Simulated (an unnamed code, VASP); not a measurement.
## KAsO3 (Pbcn) in two plane-wave programs

One calculation is typed for both programs; each brings its own data sets. How far apart do they land? Of the first pair: The structure shown is the start of the unnamed-code relaxation below; VASP solves that cell, so the two are compared at the walk's first step.

Calculated with the unnamed code; plane waves, with VASP 6.6.1 beside it; PBEsol.

## Step 1: The structure

It takes space group Pbcn (No. 60, orthorhombic). Conventional cell: a = 11.383 Å, b = 11.510 Å, c = 4.903 Å, α = 90.00°, β = 90.00°, γ = 90.00°. Nearest to K lie 8 O at 2.75 to 3.09 Å. Nearest to K lie 8 O at 2.75 to 2.84 Å. As has 4 O at 1.64 to 1.79 Å nearest. Nearest to O lie 1 As at 1.65 Å and 4 K at 2.81 to 2.84 Å. Nearest to O lie 1 As at 1.64 Å and 3 K at 2.75 to 3.09 Å. O has 2 As at 1.78 to 1.79 Å and 1 K at 2.81 Å nearest. Farther neighbours and most contacts between anions are not listed.

## Step 2: unnamed code: relaxation, PBEsol

The unnamed code runs on its default PAW (the set named soft_2) files.

The two programs are compared at the cell with which this relaxation starts, whose forces are those of its first step.

The input, input.yaml:

```yaml
crystal:
  lattice:
    - [11.3833475, 0.0, 0.0]
    - [0.0, 11.5103473, 0.0]
    - [0.0, 0.0, 4.9027914]
  atoms:
    - { symbol: K, position: [0.5, 0.80991044, 0.25] }
    - { symbol: K, position: [0.0, 0.69008956, 0.75] }
    - { symbol: K, position: [0.5, 0.19008956, 0.75] }
    - { symbol: K, position: [0.0, 0.30991044, 0.25] }
    - { symbol: K, position: [0.5, 0.60983821, 0.75] }
    - { symbol: K, position: [0.0, 0.89016179, 0.25] }
    - { symbol: K, position: [0.5, 0.39016179, 0.25] }
    - { symbol: K, position: [0.0, 0.10983821, 0.75] }
    - { symbol: As, position: [0.73034963, 0.91119104, 0.72044364] }
    - { symbol: As, position: [0.76965037, 0.58880896, 0.22044364] }
    - { symbol: As, position: [0.23034963, 0.58880896, 0.27955636] }
    - { symbol: As, position: [0.26965037, 0.91119104, 0.77955636] }
    - { symbol: As, position: [0.26965037, 0.08880896, 0.27955636] }
    - { symbol: As, position: [0.23034963, 0.41119104, 0.77955636] }
    - { symbol: As, position: [0.76965037, 0.41119104, 0.72044364] }
    - { symbol: As, position: [0.73034963, 0.08880896, 0.22044364] }
    - { symbol: O, position: [0.8743999, 0.90009402, 0.74886628] }
    - { symbol: O, position: [0.6256001, 0.59990598, 0.24886628] }
    - { symbol: O, position: [0.3743999, 0.59990598, 0.25113372] }
    - { symbol: O, position: [0.1256001, 0.90009402, 0.75113372] }
    - { symbol: O, position: [0.1256001, 0.09990598, 0.25113372] }
    - { symbol: O, position: [0.3743999, 0.40009402, 0.75113372] }
    - { symbol: O, position: [0.6256001, 0.40009402, 0.74886628] }
    - { symbol: O, position: [0.8743999, 0.09990598, 0.24886628] }
    - { symbol: O, position: [0.63884134, 0.80489827, 0.79065832] }
    - { symbol: O, position: [0.86115866, 0.69510173, 0.29065832] }
    - { symbol: O, position: [0.13884134, 0.69510173, 0.20934168] }
    - { symbol: O, position: [0.36115866, 0.80489827, 0.70934168] }
    - { symbol: O, position: [0.36115866, 0.19510173, 0.20934168] }
    - { symbol: O, position: [0.13884134, 0.30489827, 0.70934168] }
    - { symbol: O, position: [0.86115866, 0.30489827, 0.79065832] }
    - { symbol: O, position: [0.63884134, 0.19510173, 0.29065832] }
    - { symbol: O, position: [0.68621875, 0.95800038, 0.38984087] }
    - { symbol: O, position: [0.81378125, 0.54199962, 0.88984087] }
    - { symbol: O, position: [0.18621875, 0.54199962, 0.61015913] }
    - { symbol: O, position: [0.31378125, 0.95800038, 0.11015913] }
    - { symbol: O, position: [0.31378125, 0.04199962, 0.61015913] }
    - { symbol: O, position: [0.18621875, 0.45800038, 0.11015913] }
    - { symbol: O, position: [0.81378125, 0.45800038, 0.38984087] }
    - { symbol: O, position: [0.68621875, 0.04199962, 0.88984087] }
basis:
  ecutwfc: 420
  xc_grid: 2
hamiltonian:
  xc: pbesol
kpoints:
  mp_grid: { grid: [3, 3, 6] }
scf:
  occupations: { method: fermi_dirac, width: 0.01 }
  max_iter: 150
output:
  forces: true
  stress: true
relax:
  f_tol: 0.01
  max_steps: 60
  cell: {}
checkpoint:
  write: "../pbesol.run"
  compress: false
  write_wavefunctions: false
  write_every: 100000
```

Run with:

```
dft run input.yaml --threads 4 --pin off --max-ram 6594MiB --backend cpu --events-out ev --progress --plain --runs-dir out
```

Numbers of over 12 decimals in the logs are rounded to 6 here.

Log:

```text
Engine: dft, aarch64-unknown-linux-gnu
Pseudopotentials: kind: paw
Pseudopotential: K, paw, valence charge 9, recommended cutoff 420 eV (normal), K.paw
Pseudopotential: As, paw, valence charge 15, recommended cutoff 420 eV (normal), As.paw
Pseudopotential: O, paw, valence charge 6, recommended cutoff 420 eV (normal), O.paw
Functional definition: PBEsol
  exchange = pbesol_x
  correlation = pbesol_c
Crystal: 40 atoms, lattice volume = 642.395 Å³
Basis set: ecut = 420 eV, 12529 PW (Γ), exchange–correlation on 160×160×72 points (8 copies of the dense FFT grid, shifted against one another)
Bands: 208, of which v1, the nominal top of the filled ones, is band 168 counted from 1 (167 counted from 0)
Symmetry: 8 space group operations
Space group: Pbcn (ITA 60), of the structure as read, at distance tolerance 8.6e-5 Å
k-points: 16 of 54
Non-local potential: K, projectors of the file, l = 0: 3, l = 1: 2, l = 2: 2
Non-local potential: As, projectors of the file, l = 0: 2, l = 1: 2, l = 2: 3, l = 3: 1
Non-local potential: O, projectors of the file, l = 0: 2, l = 1: 2, l = 2: 1
PAW form: soft (Blöchl's): semilocal exchange-correlation on the pseudo side does not see the compensation charge
PAW frozen core: K, regenerated for the run's functional, and the local potential with it (the file was generated under x = pbe(κ = 0.804, μ = 0.219515), c = pbe(β = 0.066725))
PAW frozen core: As, regenerated for the run's functional, and the local potential with it (the file was generated under x = pbe(κ = 0.804, μ = 0.219515), c = pbe(β = 0.066725))
PAW frozen core: O, regenerated for the run's functional, and the local potential with it (the file was generated under x = pbe(κ = 0.804, μ = 0.219515), c = pbe(β = 0.066725))
PAW one-centre angular grid: K, 110 points (default); XC on 64 Gauss nodes
PAW one-centre angular grid: As, 590 points (default); XC on 64 Gauss nodes
PAW one-centre angular grid: O, 110 points (default); XC on 64 Gauss nodes
Initial density: superposition of atomic densities (neutral atoms: chi_scale 0, normalization atom), corrected by the library's trained network
Initial wavefunctions: pseudopotential atomic-orbital guess
Functional: x = pbesol(κ = 0.804, μ = 0.123457), c = pbesol(β = 0.046)
SCF iter   1: F=—  HF=-64094.097977 eV  |F-HF|=—  |Δ(HF+E_count)|=         —  Δρ=1.13e-2  dr2=7.01e-1  ethr=1.77e-3  ⟨swp⟩=6.0  Hψ=14072  notcnv=0  defer=240
preconditioner: auto → Resta (q_TF=auto, 2.449 Å⁻¹)  ε∞=3.3  [insulator: Δε(μ)=3.278 eV  Ē_g=14.867 eV  σ=0.010 eV  W_gap=1.00  n_scr=154 (ndim 8)  ℏωp=22.7 eV  f_vac=0.137  D(μ)=0.00/eV (n_scr^D=0)  ε∞_Penn≈3.3]
SCF iter   2: F=—  HF=-64093.919724 eV  |F-HF|=—  |Δ(HF+E_count)|=   1.78e-1  Δρ=2.74e-3  dr2=3.18e-2  ethr=2.09e-4  ⟨swp⟩=3.0  Hψ=5697  notcnv=0  defer=544
SCF iter   3: F=—  HF=-64093.914674 eV  |F-HF|=—  |Δ(HF+E_count)|=   5.05e-3  Δρ=9.63e-4  dr2=6.10e-3  ethr=9.46e-6  ⟨swp⟩=3.0  Hψ=5658  notcnv=0  defer=544
SCF iter   4: F=—  HF=-64093.915453 eV  |F-HF|=—  |Δ(HF+E_count)|=   7.79e-4  Δρ=5.45e-4  dr2=1.70e-3  ethr=1.81e-6  ⟨swp⟩=2.2  Hψ=4138  notcnv=0  defer=544
SCF iter   5: F=—  HF=-64093.915928 eV  |F-HF|=—  |Δ(HF+E_count)|=   4.75e-4  Δρ=1.46e-4  dr2=1.71e-4  ethr=5.07e-7  ⟨swp⟩=2.2  Hψ=4678  notcnv=0  defer=544
SCF iter   6: F=—  HF=-64093.916027 eV  |F-HF|=—  |Δ(HF+E_count)|=   9.91e-5  Δρ=5.81e-5  dr2=2.27e-5  ethr=5.09e-8  ⟨swp⟩=2.0  Hψ=5472  notcnv=0  defer=544
SCF iter   7: F=—  HF=-64093.915837 eV  |F-HF|=—  |Δ(HF+E_count)|=   1.91e-4  Δρ=3.46e-5  dr2=7.26e-6  ethr=6.75e-9  ⟨swp⟩=2.0  Hψ=4592  notcnv=0  defer=544
SCF iter   8: F=—  HF=-64093.915838 eV  |F-HF|=—  |Δ(HF+E_count)|=   1.43e-6  Δρ=1.25e-5  dr2=9.82e-7  ethr=2.16e-9  ⟨swp⟩=2.0  Hψ=4563  notcnv=0  defer=544
SCF iter   9: F=-64093.915839 eV  HF=-64093.915839 eV  |F-HF|=1.11e-7  |Δ(HF+E_count)|=   9.78e-7  Δρ=2.98e-6  dr2=6.93e-8  ethr=2.98e-11  ⟨swp⟩=2.7  Hψ=10345  notcnv=0
SCF 1 converged in 9 iterations: F = -64093.915839 eV  dr2 = 6.93e-8
  greatest PAW one-centre occupation: 1.000 electrons in one spin orbital (limit 2), on the As atom at site 13 (counted from 0), in its partial waves of l = 2
relax step   1: F+E_penalty+E_count = -64093.91583909 eV  Δ(F+E_penalty+E_count) = +0.000e0 eV  max|allowed force component| = 1.894e-1 eV/Å  Δτ_max = 0.0000 Å  P = +0.389 GPa  Ω = 642.395 Å³  (9 SCF iters, dr2 threshold 1.00e-7 eV, accepted)
Crystal: 40 atoms, lattice volume = 641.313 Å³
Basis set: ecut = 420 eV, 12543 PW (Γ), exchange–correlation on 160×160×72 points (8 copies of the dense FFT grid, shifted against one another)
Initial density: handed on by an earlier stage of this run
Initial wavefunctions: those handed on with the density
iter 1 solved again at ethr=9.95e-6 eV; its pass at ethr=3.10e-3 eV (dr2=3.34e-2 eV) is discarded
[...]
iter 1 solved again at ethr=4.60e-8 eV; its pass at ethr=3.10e-3 eV (dr2=1.55e-4 eV) is discarded
SCF iter   1: F=—  HF=-64093.938758 eV  |F-HF|=—  |Δ(HF+E_count)|=         —  Δρ=8.19e-6  dr2=6.03e-8  ethr=4.60e-8  ⟨swp⟩=6.7  Hψ=25798  notcnv=0  defer=1
[...]
basis re-selected at this cell: Δ(F+E_penalty+E_count) = +1.600e-4 eV, ΔP = +0.000 GPa vs the last step (what re-selecting the basis moved, of the pressure what is left beyond the Pulay correction that the steps carried, after the strain that the cell walked since its last selection, with what the two solves' SCF thresholds leave and, on support functions, any second-order correction that the steps lacked; it is no m [...]
SCF converged after 5 iterations
Free energy (F): -64093.938250 eV
Harris-Foulkes:  -64093.938250 eV  (|F-HF|=3.78e-10)
Internal energy: -64093.938250 eV  (E = F + TS)
E sigma→0 (E₀):  -64093.938250 eV
Fermi energy:    5.222092 eV
--- Per-component energies (eV) ---
  E_band       = -3800.306490
  E_kinetic    = 7042.026118
  E_local      = -34648.801311  (includes V_loc(G=0)·N_el)
  E_nonlocal   = -4025.926180
  E_hartree    = 15664.434613
  E_xc         = -3431.622333
  E_vxc        = -4169.952678  (∫ρ·V_xc dr)
  E_paw        = -24145.698512  (= ΣΔE_a)
  E_vpaw       = 673.420633  (= ΣTr[D̂ρ^β])
  E_aug_tail   = 0.057930  (compensation charges beyond the density's cutoff)
  E_ewald      = -20557.849995
  E_core_change = 9.441421  (= ΣΔE_core)
  E_smearing   = -0.000000  (= −TS)
  E_closure    = 0.000000  (closes the sum)
  Σ components = -64093.938250   (vs F -64093.938250, Δ=0.00e0)
--- Forces (eV/Å), atoms counted from 1 ---
  atom   1  K     -0.00000000     0.00110081     0.00000000
  atom   2  K      0.00000000    -0.00110081    -0.00000000
  atom   3  K      0.00000000    -0.00110081    -0.00000000
  atom   4  K     -0.00000000     0.00110081     0.00000000
  atom   5  K      0.00000000    -0.00144021    -0.00000000
  atom   6  K     -0.00000000     0.00144021    -0.00000000
  atom   7  K     -0.00000000     0.00144021     0.00000000
  atom   8  K      0.00000000    -0.00144021     0.00000000
  atom   9  As     0.00097405     0.00274773    -0.00265557
  atom  10  As    -0.00097405    -0.00274773    -0.00265557
  atom  11  As     0.00097405    -0.00274773     0.00265557
  atom  12  As    -0.00097405     0.00274773     0.00265557
  atom  13  As    -0.00097405    -0.00274773     0.00265557
  atom  14  As     0.00097405     0.00274773     0.00265557
  atom  15  As    -0.00097405     0.00274773    -0.00265557
  atom  16  As     0.00097405    -0.00274773    -0.00265557
  atom  17  O      0.00101500     0.00035256     0.00065824
  atom  18  O     -0.00101500    -0.00035256     0.00065824
  atom  19  O      0.00101500    -0.00035256    -0.00065824
  atom  20  O     -0.00101500     0.00035256    -0.00065824
  atom  21  O     -0.00101500    -0.00035256    -0.00065824
  atom  22  O      0.00101500     0.00035256    -0.00065824
  atom  23  O     -0.00101500     0.00035256     0.00065824
  atom  24  O      0.00101500    -0.00035256     0.00065824
[...]
atom  33  O     -0.00017018    -0.00093458     0.00121611
  atom  34  O      0.00017018     0.00093458     0.00121611
  atom  35  O     -0.00017018     0.00093458    -0.00121611
  atom  36  O      0.00017018    -0.00093458    -0.00121611
  atom  37  O      0.00017018     0.00093458    -0.00121611
  atom  38  O     -0.00017018    -0.00093458    -0.00121611
  atom  39  O      0.00017018    -0.00093458     0.00121611
  atom  40  O     -0.00017018     0.00093458     0.00121611
  max |Σ_I F_I| component: 1.73e-18 eV/Å
--- Stress (GPa, compression-positive) ---
        0.002092       0.000000       0.000000
        0.000000       0.011103       0.000000
        0.000000       0.000000      -0.007229
  P = ⅓ Tr σ = 0.0020 GPa (0.020 kbar)
--- Relaxed structure (6 steps of the walk, 6 accepted, 2 SCFs on fresh bases) ---
  F+E_penalty+E_count = -64093.93825015 eV   max|allowed force component| = 2.748e-3 eV/Å   (the final SCF, on the basis selected at the relaxed cell)
  cell:  # Å, volume = 643.9824 Å³
    - [11.329882, 0, 0]
    - [0, 11.555600, 0]
    - [0, 0, 4.918766]
  atoms:
    - { symbol: K, position: [0.5, 0.810502, 0.25] }
    - { symbol: K, position: [0, 0.689498, 0.75] }
    - { symbol: K, position: [0.5, 0.189498, 0.75] }
    - { symbol: K, position: [0, 0.310502, 0.25] }
    - { symbol: K, position: [0.5, 0.609538, 0.75] }
    - { symbol: K, position: [0, 0.890462, 0.25] }
    - { symbol: K, position: [0.5, 0.390462, 0.25] }
    - { symbol: K, position: [0, 0.109538, 0.75] }
    - { symbol: As, position: [0.730277, 0.911521, 0.721784] }
    - { symbol: As, position: [0.769723, 0.588479, 0.221784] }
    - { symbol: As, position: [0.230277, 0.588479, 0.278216] }
    - { symbol: As, position: [0.269723, 0.911521, 0.778216] }
    - { symbol: As, position: [0.269723, 0.088479, 0.278216] }
    - { symbol: As, position: [0.230277, 0.411521, 0.778216] }
    - { symbol: As, position: [0.769723, 0.411521, 0.721784] }
    - { symbol: As, position: [0.730277, 0.088479, 0.221784] }
    - { symbol: O, position: [0.875098, 0.900334, 0.749147] }
    - { symbol: O, position: [0.624902, 0.599666, 0.249147] }
    - { symbol: O, position: [0.375098, 0.599666, 0.250853] }
    - { symbol: O, position: [0.124902, 0.900334, 0.750853] }
    - { symbol: O, position: [0.124902, 0.099666, 0.250853] }
    - { symbol: O, position: [0.375098, 0.400334, 0.750853] }
    - { symbol: O, position: [0.624902, 0.400334, 0.749147] }
    - { symbol: O, position: [0.875098, 0.099666, 0.249147] }
    - { symbol: O, position: [0.638543, 0.805775, 0.792708] }
    - { symbol: O, position: [0.861457, 0.694225, 0.292708] }
    - { symbol: O, position: [0.138543, 0.694225, 0.207292] }
    - { symbol: O, position: [0.361457, 0.805775, 0.707292] }
    - { symbol: O, position: [0.361457, 0.194225, 0.207292] }
    - { symbol: O, position: [0.138543, 0.305775, 0.707292] }
    - { symbol: O, position: [0.861457, 0.305775, 0.792708] }
    - { symbol: O, position: [0.638543, 0.194225, 0.292708] }
    - { symbol: O, position: [0.685337, 0.957185, 0.389870] }
    - { symbol: O, position: [0.814663, 0.542815, 0.889870] }
    - { symbol: O, position: [0.185337, 0.542815, 0.610130] }
    - { symbol: O, position: [0.314663, 0.957185, 0.110130] }
    - { symbol: O, position: [0.314663, 0.042815, 0.610130] }
    - { symbol: O, position: [0.185337, 0.457185, 0.110130] }
    - { symbol: O, position: [0.814663, 0.457185, 0.389870] }
    - { symbol: O, position: [0.685337, 0.042815, 0.889870] }
```

Elapsed: 11 min, on 4 threads of Arm Neoverse N1, shared host; peak memory 3.6 GiB.

The column dr2 measures how far the density is from self-consistency, as an energy; F and HF (Harris–Foulkes) agree once it is small.

[end of part 1 of 2]

[Lines on the potential files, build, host, timing and source positions are cut from VASP's logs without a mark.]

[Logs are printed without paths, hosts, clocks, repeated set-up lines and the standing remarks that a program may print on its own settings, such as how far it seeks lower states.]

[Hosts, paths, dates, database ids (printed as entryN), source tags and the programs' standing remarks are cut or masked in the printed files.]

[VASP runs that did not converge can be left out without a line of their own.]
